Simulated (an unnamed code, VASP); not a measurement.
# Zn7Ge8P16 (V_Zn) in two plane-wave programs, part 2 of 2

Aim: how closely do two programs agree when they are given the same cell, functional and k mesh? The cell is taken from a series of runs on this material, whose earlier steps may have relaxed, scaled, displaced or heated it; both programs get it as it stands.

VASP 6.6.1 and the unnamed code.

So far. Step 2 (VASP: single point, PBE0): The run ends at a pressure of 3.50 GPa, with forces up to 0.35 eV/Å.

In doubt: a hybrid run on one k-point, which bears on gaps, levels and energies.

### Step 3. The unnamed code: single point, PBE0

Level of this step: the unnamed code beside VASP: Kohn-Sham DFT, plane waves, PBE0 (unnamed code).

The unnamed code runs on its default PAW (the set named soft_2) files.

The same cell, functional and mesh now go to the unnamed code.

input.yaml reads:

```yaml
crystal:
  checkpoint: "../qm2.relax.run"
  host: checkpoint
total_charge: -2
basis:
  ecutwfc: 420
  xc_grid: 2
hamiltonian:
  xc: pbe0
kpoints:
  mp_grid: { grid: [1, 1, 1] }
scf:
  occupations: { method: fixed }
  max_iter: 60
output:
  forces: true
  charged_corrections:
    epsilon: [12.55, 12.55, 12.93]
    static_epsilon: [14.35, 14.35, 14.76]
    defect_position: [0.25, 0.25, 0.25]
  eigenvalues: true
  eigenstates: { localisation: true }
  populations: true
checkpoint:
  read: "../qm2.relax.run"
  write: "../qm2.hyb.run"
  compress: false
  write_wavefunctions: false
  write_every: 100000
```

The run is started by

```
> dft run input.yaml --threads 4 --pin off --max-ram 9420MiB --backend cpu --events-out ev --progress --plain --runs-dir out
```

Numbers of over 12 decimals in the logs are rounded to 6 here.

The log of the run:

```text
Warning: checkpoint.read: hamiltonian.xc differs: saved pbe, current pbe0; the SCF iterates under this deck's functional from the saved state
crystal.checkpoint: the structure is that of <dir>, a `relax` run, at its step 7: its result, under pbe at a charge of -2 e; 31 atoms read, 0 with a starting moment; this deck's functional is pbe0; crystal.structure_sha256 for this input is
Engine: dft, aarch64-unknown-linux-gnu
Pseudopotentials: kind: paw
Pseudopotential: Zn, paw, valence charge 12, recommended cutoff 420 eV (normal), Zn.paw
Pseudopotential: Ge, paw, valence charge 14, recommended cutoff 420 eV (normal), Ge.paw
Pseudopotential: P, paw, valence charge 5, recommended cutoff 420 eV (normal), P.paw
Functional definition: PBE0
  parameter a = 0.25
  parameter kappa = 0.804
  parameter beta = 0.066725
  exchange = (1 - a)*pbe_x(kappa = kappa, mu = beta*pi^2/3) + a*exact_x
  correlation = pbe_c(beta = beta)
davidson cushion auto → on  (no smearing: the cushion is to keep the highest requested band from converging to the state above it; pin scf.eigensolver.cushion to override)
Crystal: 31 atoms, lattice volume = 656.018 Å³
Basis set: ecut = 420 eV, 12817 PW (Γ), exchange–correlation on 108×108×150 points (8 copies of the dense FFT grid, shifted against one another)
Bands: 170, of which v1, the nominal top of the filled ones, is band 139 counted from 1 (138 counted from 0)
Symmetry: 1 space group operations
Space group: P1 (ITA 1), of the structure as read, at distance tolerance 8.7e-5 Å
k-points: 1
Non-local potential: Zn, projectors of the file, l = 0: 2, l = 1: 2, l = 2: 3, l = 3: 1
Non-local potential: Ge, projectors of the file, l = 0: 2, l = 1: 2, l = 2: 3, l = 3: 1
Non-local potential: P, projectors of the file, l = 0: 2, l = 1: 2, l = 2: 2
PAW form: soft (Blöchl's): semilocal exchange-correlation on the pseudo side does not see the compensation charge
PAW frozen core: Zn, regenerated for the run's functional, and the local potential with it (the file was generated under x = pbe(κ = 0.804, μ = 0.219515), c = pbe(β = 0.066725))
PAW frozen core: Ge, regenerated for the run's functional, and the local potential with it (the file was generated under x = pbe(κ = 0.804, μ = 0.219515), c = pbe(β = 0.066725))
PAW frozen core: P, regenerated for the run's functional, and the local potential with it (the file was generated under x = pbe(κ = 0.804, μ = 0.219515), c = pbe(β = 0.066725))
PAW one-centre angular grid: Zn, 590 points (default); XC on 64 Gauss nodes
PAW one-centre angular grid: Ge, 590 points (default); XC on 64 Gauss nodes
PAW one-centre angular grid: P, 110 points (default); XC on 64 Gauss nodes
Initial density: read from a saved state, or passed on in memory by an earlier SCF of this step, an earlier step, the calling program or the single point that the run made first
Initial wavefunctions: pseudopotential atomic-orbital guess
Functional: x = pbe(κ = 0.804, μ = 0.219515), c = pbe(β = 0.066725), warm-up for x = 0.75 pbe(κ = 0.804, μ = 0.219515) + 0.25 exact, c = pbe(β = 0.066725)
iter 1 solved again at ethr=6.08e-6 eV; its pass at ethr=1.00e-1 eV (dr2=1.69e-2 eV) is discarded
SCF iter   1: F=—  HF=-69662.788209 eV  |F-HF|=—  |Δ(HF+E_count)|=         —  Δρ=1.09e-3  dr2=5.83e-3  ethr=6.08e-6  ⟨swp⟩=8.0  Hψ=1483  notcnv=0
preconditioner: auto → none  [insulator: Δε(μ)=1.101 eV  Ē_g=8.627 eV  n_scr=136 (ndim 8)  ℏωp=20.4 eV  f_vac=0.013]
SCF iter   2: F=—  HF=-69662.786708 eV  |F-HF|=—  |Δ(HF+E_count)|=   1.50e-3  Δρ=8.89e-4  dr2=4.26e-3  ethr=2.10e-6  ⟨swp⟩=4.0  Hψ=538  notcnv=0
iter 3 solved again at ethr=4.32e-8 eV; its pass at ethr=1.53e-6 eV (dr2=1.20e-4 eV) is discarded
SCF iter   3: F=-69662.784973 eV  HF=-69662.785095 eV  |F-HF|=1.22e-4  |Δ(HF+E_count)|=   1.61e-3  Δρ=8.22e-5  dr2=1.21e-4  ethr=4.32e-8  ⟨swp⟩=3.0  Hψ=869  notcnv=0
SCF 1 stopped early in 3 iterations: F = -69662.784973 eV  dr2 = 1.21e-4
  greatest PAW one-centre occupation: 0.998 electrons in one spin orbital (limit 2), on the Ge atom at site 9 (counted from 0), in its partial waves of l = 2
Initial density: handed on by an earlier stage of this run
Initial wavefunctions: those handed on with the density
Functional: x = 0.75 pbe(κ = 0.804, μ = 0.219515) + 0.25 exact, c = pbe(β = 0.066725)
Exchange kernel: α = 0.2500, full range, Wigner–Seitz truncation, v(0) = 2556.3925 eV·Å³, q-mesh 1×1×1, nearest image of the exchange supercell L = 7.78 Å, pair-density grid 36×36×48, without the augmentation charges, whose exchange is taken in its separable form (sized by the pseudopotential files, 50×50×75 at the most)
Frozen-core exchange: fock
SCF iter   1: F=—  HF=-69681.915711 eV  |F-HF|=—  |Δ(HF+E_count)|=         —  Δρ=1.53e-2  dr2=8.26e-1  ethr=4.34e-7  ⟨swp⟩=9.0  Hψ=1091  notcnv=0
[...]
SCF iter   6: F=—  HF=-69681.793785 eV  |F-HF|=—  |Δ(HF+E_count)|=   5.19e-3  Δρ=5.32e-4  dr2=1.60e-2  ethr=4.34e-7  ⟨swp⟩=5.0  Hψ=658  notcnv=0
SCF iter   7: F=—  HF=-69681.790977 eV  |F-HF|=—  |Δ(HF+E_count)|=   2.81e-3  Δρ=1.66e-4  dr2=1.73e-3  ethr=4.34e-7  ⟨swp⟩=4.0  Hψ=454  notcnv=0
SCF iter   8: F=—  HF=-69681.790721 eV  |F-HF|=—  |Δ(HF+E_count)|=   2.56e-4  Δρ=3.03e-5  dr2=2.31e-4  ethr=4.34e-7  ⟨swp⟩=4.0  Hψ=394  notcnv=0
[...]
SCF iter   2: F=—  HF=-69681.789388 eV  |F-HF|=—  |Δ(HF+E_count)|=   2.21e-5  Δρ=5.04e-5  dr2=1.18e-5  ethr=1.23e-8  ⟨swp⟩=5.0  Hψ=584  notcnv=0
SCF iter   3: F=—  HF=-69681.789387 eV  |F-HF|=—  |Δ(HF+E_count)|=   1.67e-6  Δρ=1.24e-5  dr2=1.35e-6  ethr=4.11e-9  ⟨swp⟩=5.0  Hψ=452  notcnv=0  defer=1
SCF iter   4: F=—  HF=-69681.789387 eV  |F-HF|=—  |Δ(HF+E_count)|=   1.47e-7  Δρ=6.58e-6  dr2=1.75e-6  ethr=4.58e-10  ⟨swp⟩=6.0  Hψ=485  notcnv=0  defer=1
SCF iter   5: F=—  HF=-69681.789386 eV  |F-HF|=—  |Δ(HF+E_count)|=   4.20e-7  Δρ=3.31e-6  dr2=1.32e-7  ethr=4.58e-10  ⟨swp⟩=6.0  Hψ=414  notcnv=0
SCF iter   6: F=-69681.789386 eV  HF=-69681.789386 eV  |F-HF|=1.16e-8  |Δ(HF+E_count)|=   3.44e-8  Δρ=9.31e-7  dr2=1.32e-8  ethr=4.59e-11  ⟨swp⟩=8.0  Hψ=470  notcnv=0  defer=1
SCF 3 converged in 6 iterations: F = -69681.789386 eV  dr2 = 1.32e-8
  Residual-converged pass: ⟨swp⟩=3.0  Hψ=457  notcnv=0  max |occ|·‖R‖ = 1.3e-6 eV (tolerance 1.7e-6 eV)  dr2=1.37e-8  dr2_onsite=3.70e-9  max |Δocc| = 0.0e0
hybrid outer 2: dexx = +2.970e-5 eV, tail = 1.69e-7 eV, Δε = 3.12e-3 eV (about 6.60e-5 eV left of the loop's levels), ΔF = 6.78e-3 eV/Å (tail 5.70e-4)
the search or the solves at the SCF's close seem to have found levels that the self-consistency loop had missed (the run counts 1). By its estimate they hold under 1e-12 electrons; where the run keeps them, the occupations were computed again with them
hybrid SCF converged: 2 outer / 16 inner (+3 warm-up), last move |dexx| = 2.97e-5 eV, tail = 1.69e-7 eV
Stability not checked: this state was not tested for a lower state beside it, because the functional holds exact exchange (a hybrid, or Hartree-Fock), whose exchange loop this test does not read (fock_operator; see scf.lower_state_search)
Free energy (F): -69681.789384 eV
Frozen-core exchange: fock
Harris-Foulkes:  -69681.789384 eV  (|F-HF|=1.16e-8)
Internal energy: -69681.789384 eV  (E = F + TS)
E sigma→0 (E₀):  -69681.789384 eV
Fermi energy:    6.006007 eV
--- Per-component energies (eV) ---
  E_band       = -1924.568123
  E_kinetic    = 2950.716442
  E_local      = -36369.495861  (includes V_loc(G=0)·N_el)
  E_nonlocal   = 8232.620872
  E_hartree    = 15664.029172
  E_xc         = -1973.565274
  E_vxc        = -1448.377141  (∫ρ·V_xc dr)
  E_exx        = -975.895673  (= α·E_x^exact, valence–valence)
  E_paw        = -37729.101196  (= ΣΔE_a)
  E_vpaw       = -4666.296167  (= ΣTr[D̂ρ^β])
  E_aug_tail   = 0.000046  (compensation charges beyond the density's cutoff)
  E_ewald      = -19480.793530
  E_core_change = -0.304398  (= ΣΔE_core)
  E_smearing   = -0.000000  (= −TS)
  E_closure    = 0.000015  (closes the sum)
  E_deformation_potential = -24.726865  (in the stress; not in F)
  Σ components = -69681.789384   (vs F -69681.789384, Δ=0.00e0)
--- Forces (eV/Å), atoms counted from 1 ---
  atom   1  Zn    -0.00004457    -0.00030129    -0.01333600
  atom   2  Zn     0.00052835    -0.00096835     0.01092193
  atom   3  Zn    -0.00057152    -0.00072338    -0.00036640
  atom   4  Zn     0.01286320     0.03597252     0.04197071
  atom   5  Zn     0.03525078    -0.01269340    -0.04405457
  atom   6  Zn    -0.03403064     0.01152269    -0.03942154
  atom   7  Zn    -0.01127128    -0.03401668     0.04321211
  atom   8  Ge    -0.00117980    -0.00114592    -0.00069960
  atom   9  Ge    -0.00263641    -0.00096969    -0.01829493
  atom  10  Ge     0.00040120     0.00440516     0.01813563
  atom  11  Ge     0.00143844     0.00201048    -0.00370630
  atom  12  Ge    -0.00624290     0.03271316    -0.03592349
  atom  13  Ge     0.03591566     0.00432915     0.03254898
  atom  14  Ge    -0.03458637    -0.00540810     0.03689161
  atom  15  Ge     0.00382368    -0.03576972    -0.03633105
  atom  16  P      0.01612690     0.23152899    -0.01390464
  atom  17  P     -0.05580693     0.25470631     0.00479888
  atom  18  P      0.11840151     0.25450987     0.11914862
  atom  19  P     -0.07392313     0.33512494     0.00085563
  atom  20  P     -0.23220044     0.01566197     0.00968672
  atom  21  P     -0.25794268     0.11487973    -0.11383328
  atom  22  P     -0.25734496    -0.05945249     0.00145281
  atom  23  P     -0.33340409    -0.07877344     0.00214330
  atom  24  P      0.22905641    -0.01794540     0.01846086
  atom  25  P      0.25463477    -0.11421980    -0.11686286
  atom  26  P      0.25146473     0.06064714    -0.00095099
  atom  27  P      0.32810759     0.07652007     0.00574507
  atom  28  P     -0.01883558    -0.23252101    -0.01513471
  atom  29  P      0.06286239    -0.25914317    -0.00233587
  atom  30  P     -0.11372119    -0.25183708     0.11176584
  atom  31  P      0.08286636    -0.32863212    -0.00260752
  max |Σ_I F_I| component: 2.50e-5 eV/Å
--- Charged-cell corrections in eV (Makov–Payne, q = -2.000 e, ε = [12.550, 12.550, 12.930] of the electrons, [14.350, 14.350, 14.760] with the ions) ---
  F (periodic)     = -69681.789384  (uncorrected; the corrections below are reported, never added to it)
  E_corr1          = +0.715176  (monopole, q²α_M/2ε̄L, of the cell on which ε is isotropic)
  F Makov-Payne    = n/a  (the rows are of the electrons' constant alone; dft place-levels tells what screens the charge)
  no potential alignment in this run, which stands beside a crystal: run the host's input off dft write-host-input, and read the two finished runs by dft place-levels (neither reads a slab, a wire or a sheet, whose cell leaves a vacuum)
--- Band table (eV) ---
  k-point 0: bands = [... 135 lower, 5.5081, 5.9589, 5.9600, 6.0060, 8.6508, 8.7016, 8.7029, 8.7037, ... 27 higher]
--- Löwdin populations: 31 sites ---
  site symbol       q [e]
     0     Zn     10.7121
     1     Zn     10.7121
     2     Zn     10.7078
     3     Zn     10.7149
     4     Zn     10.7147
     5     Zn     10.7150
     6     Zn     10.7147
     7     Ge     13.6849
     8     Ge     13.7084
     9     Ge     13.7084
    10     Ge     13.6735
    11     Ge     13.7102
    12     Ge     13.7110
    13     Ge     13.7106
    14     Ge     13.7113
    15      P      5.7225
    16      P      5.7200
    17      P      5.5394
    18      P      5.7234
    19      P      5.7224
    20      P      5.5405
    21      P      5.7195
    22      P      5.7237
    23      P      5.7225
    24      P      5.5410
    25      P      5.7198
    26      P      5.7235
    27      P      5.7224
    28      P      5.7193
    29      P      5.5421
    30      P      5.7239
  spilling = 0.009224 (of n_electrons = 278.000000)
```

Run time: 38 s. Hardware: 4 threads of Arm Neoverse V2, shared host; peak memory 1.3 GiB.

In the SCF lines HF is the Harris–Foulkes energy and dr2 the Hartree energy of the density residual, in eV; the loop may stop once dr2 is under the threshold and the program's other checks hold. Hψ counts applications of the Hamiltonian.

### Step 4. Differences

Known differences besides the potentials themselves: exact exchange at q = 0 is treated differently, which shows on coarse meshes; VASP keeps PBE cores, the unnamed code makes them for the functional; fixed occupations in the unnamed code, narrow Gaussian smearing in VASP; the cutoff is 420 eV in the unnamed code and 410 eV in VASP (PREC = Accurate, projectors in real space); VASP takes a coarser grid for exact exchange (PRECFOCK = Fast). Total energies have different zeros and are not compared.

Both answers:

```csv
quantity,unnamed code,VASP,difference
gap on the k mesh (eV),2.645,2.750,-0.105
```

Forces on 8 of the 31 atoms, those with the largest forces and the largest differences (eV/Å; atoms numbered as in POSCAR):

```csv
atom,"unnamed code x, y, z","VASP x, y, z"
P18,"0.118, 0.255, 0.119","0.104, 0.259, 0.110"
P19,"-0.074, 0.335, 0.001","-0.066, 0.340, -0.001"
P21,"-0.258, 0.115, -0.114","-0.262, 0.100, -0.105"
P23,"-0.333, -0.079, 0.002","-0.340, -0.070, 0.004"
P25,"0.255, -0.114, -0.117","0.258, -0.099, -0.108"
P27,"0.328, 0.077, 0.006","0.333, 0.069, 0.008"
P30,"-0.114, -0.252, 0.112","-0.098, -0.256, 0.102"
P31,"0.083, -0.329, -0.003","0.074, -0.335, -0.005"
```

The forces differ by 5.8 meV/Å r.m.s., which is 4.8 % of the r.m.s. force of 0.121 eV/Å (both taken over all components). A gap on the mesh is an upper bound, since the band edges may lie between its points. The cell carries a charge of -2 e against a uniform background, so its pressure also hangs on how the neutralising background is counted, and in a defect's cell a gap may be the spacing between its levels.

### Step 5. Results

```
difference in gap on the k mesh (single point, PBE0) : -0.11 eV
```

The difference in gap on the k mesh is -0.11 eV (single point, PBE0), beyond the 0.08 eV picked in this series as the mark of a large difference. What causes the difference of the single point, PBE0 pair stays open here. Such differences can come from data sets, numerical settings and the points named under the comparisons, not from the functional's error against experiment.

[Lines on the potential files, build, host, timing and source positions are cut from VASP's logs without a mark.]

[Logs are printed without paths, hosts, clocks, repeated set-up lines and the standing remarks that a program may print on its own settings, such as how far it seeks lower states.]

[Hosts, paths, dates, database ids (printed as entryN), source tags and the programs' standing remarks are cut or masked in the printed files.]

[VASP runs that did not converge can be left out without a line of their own.]
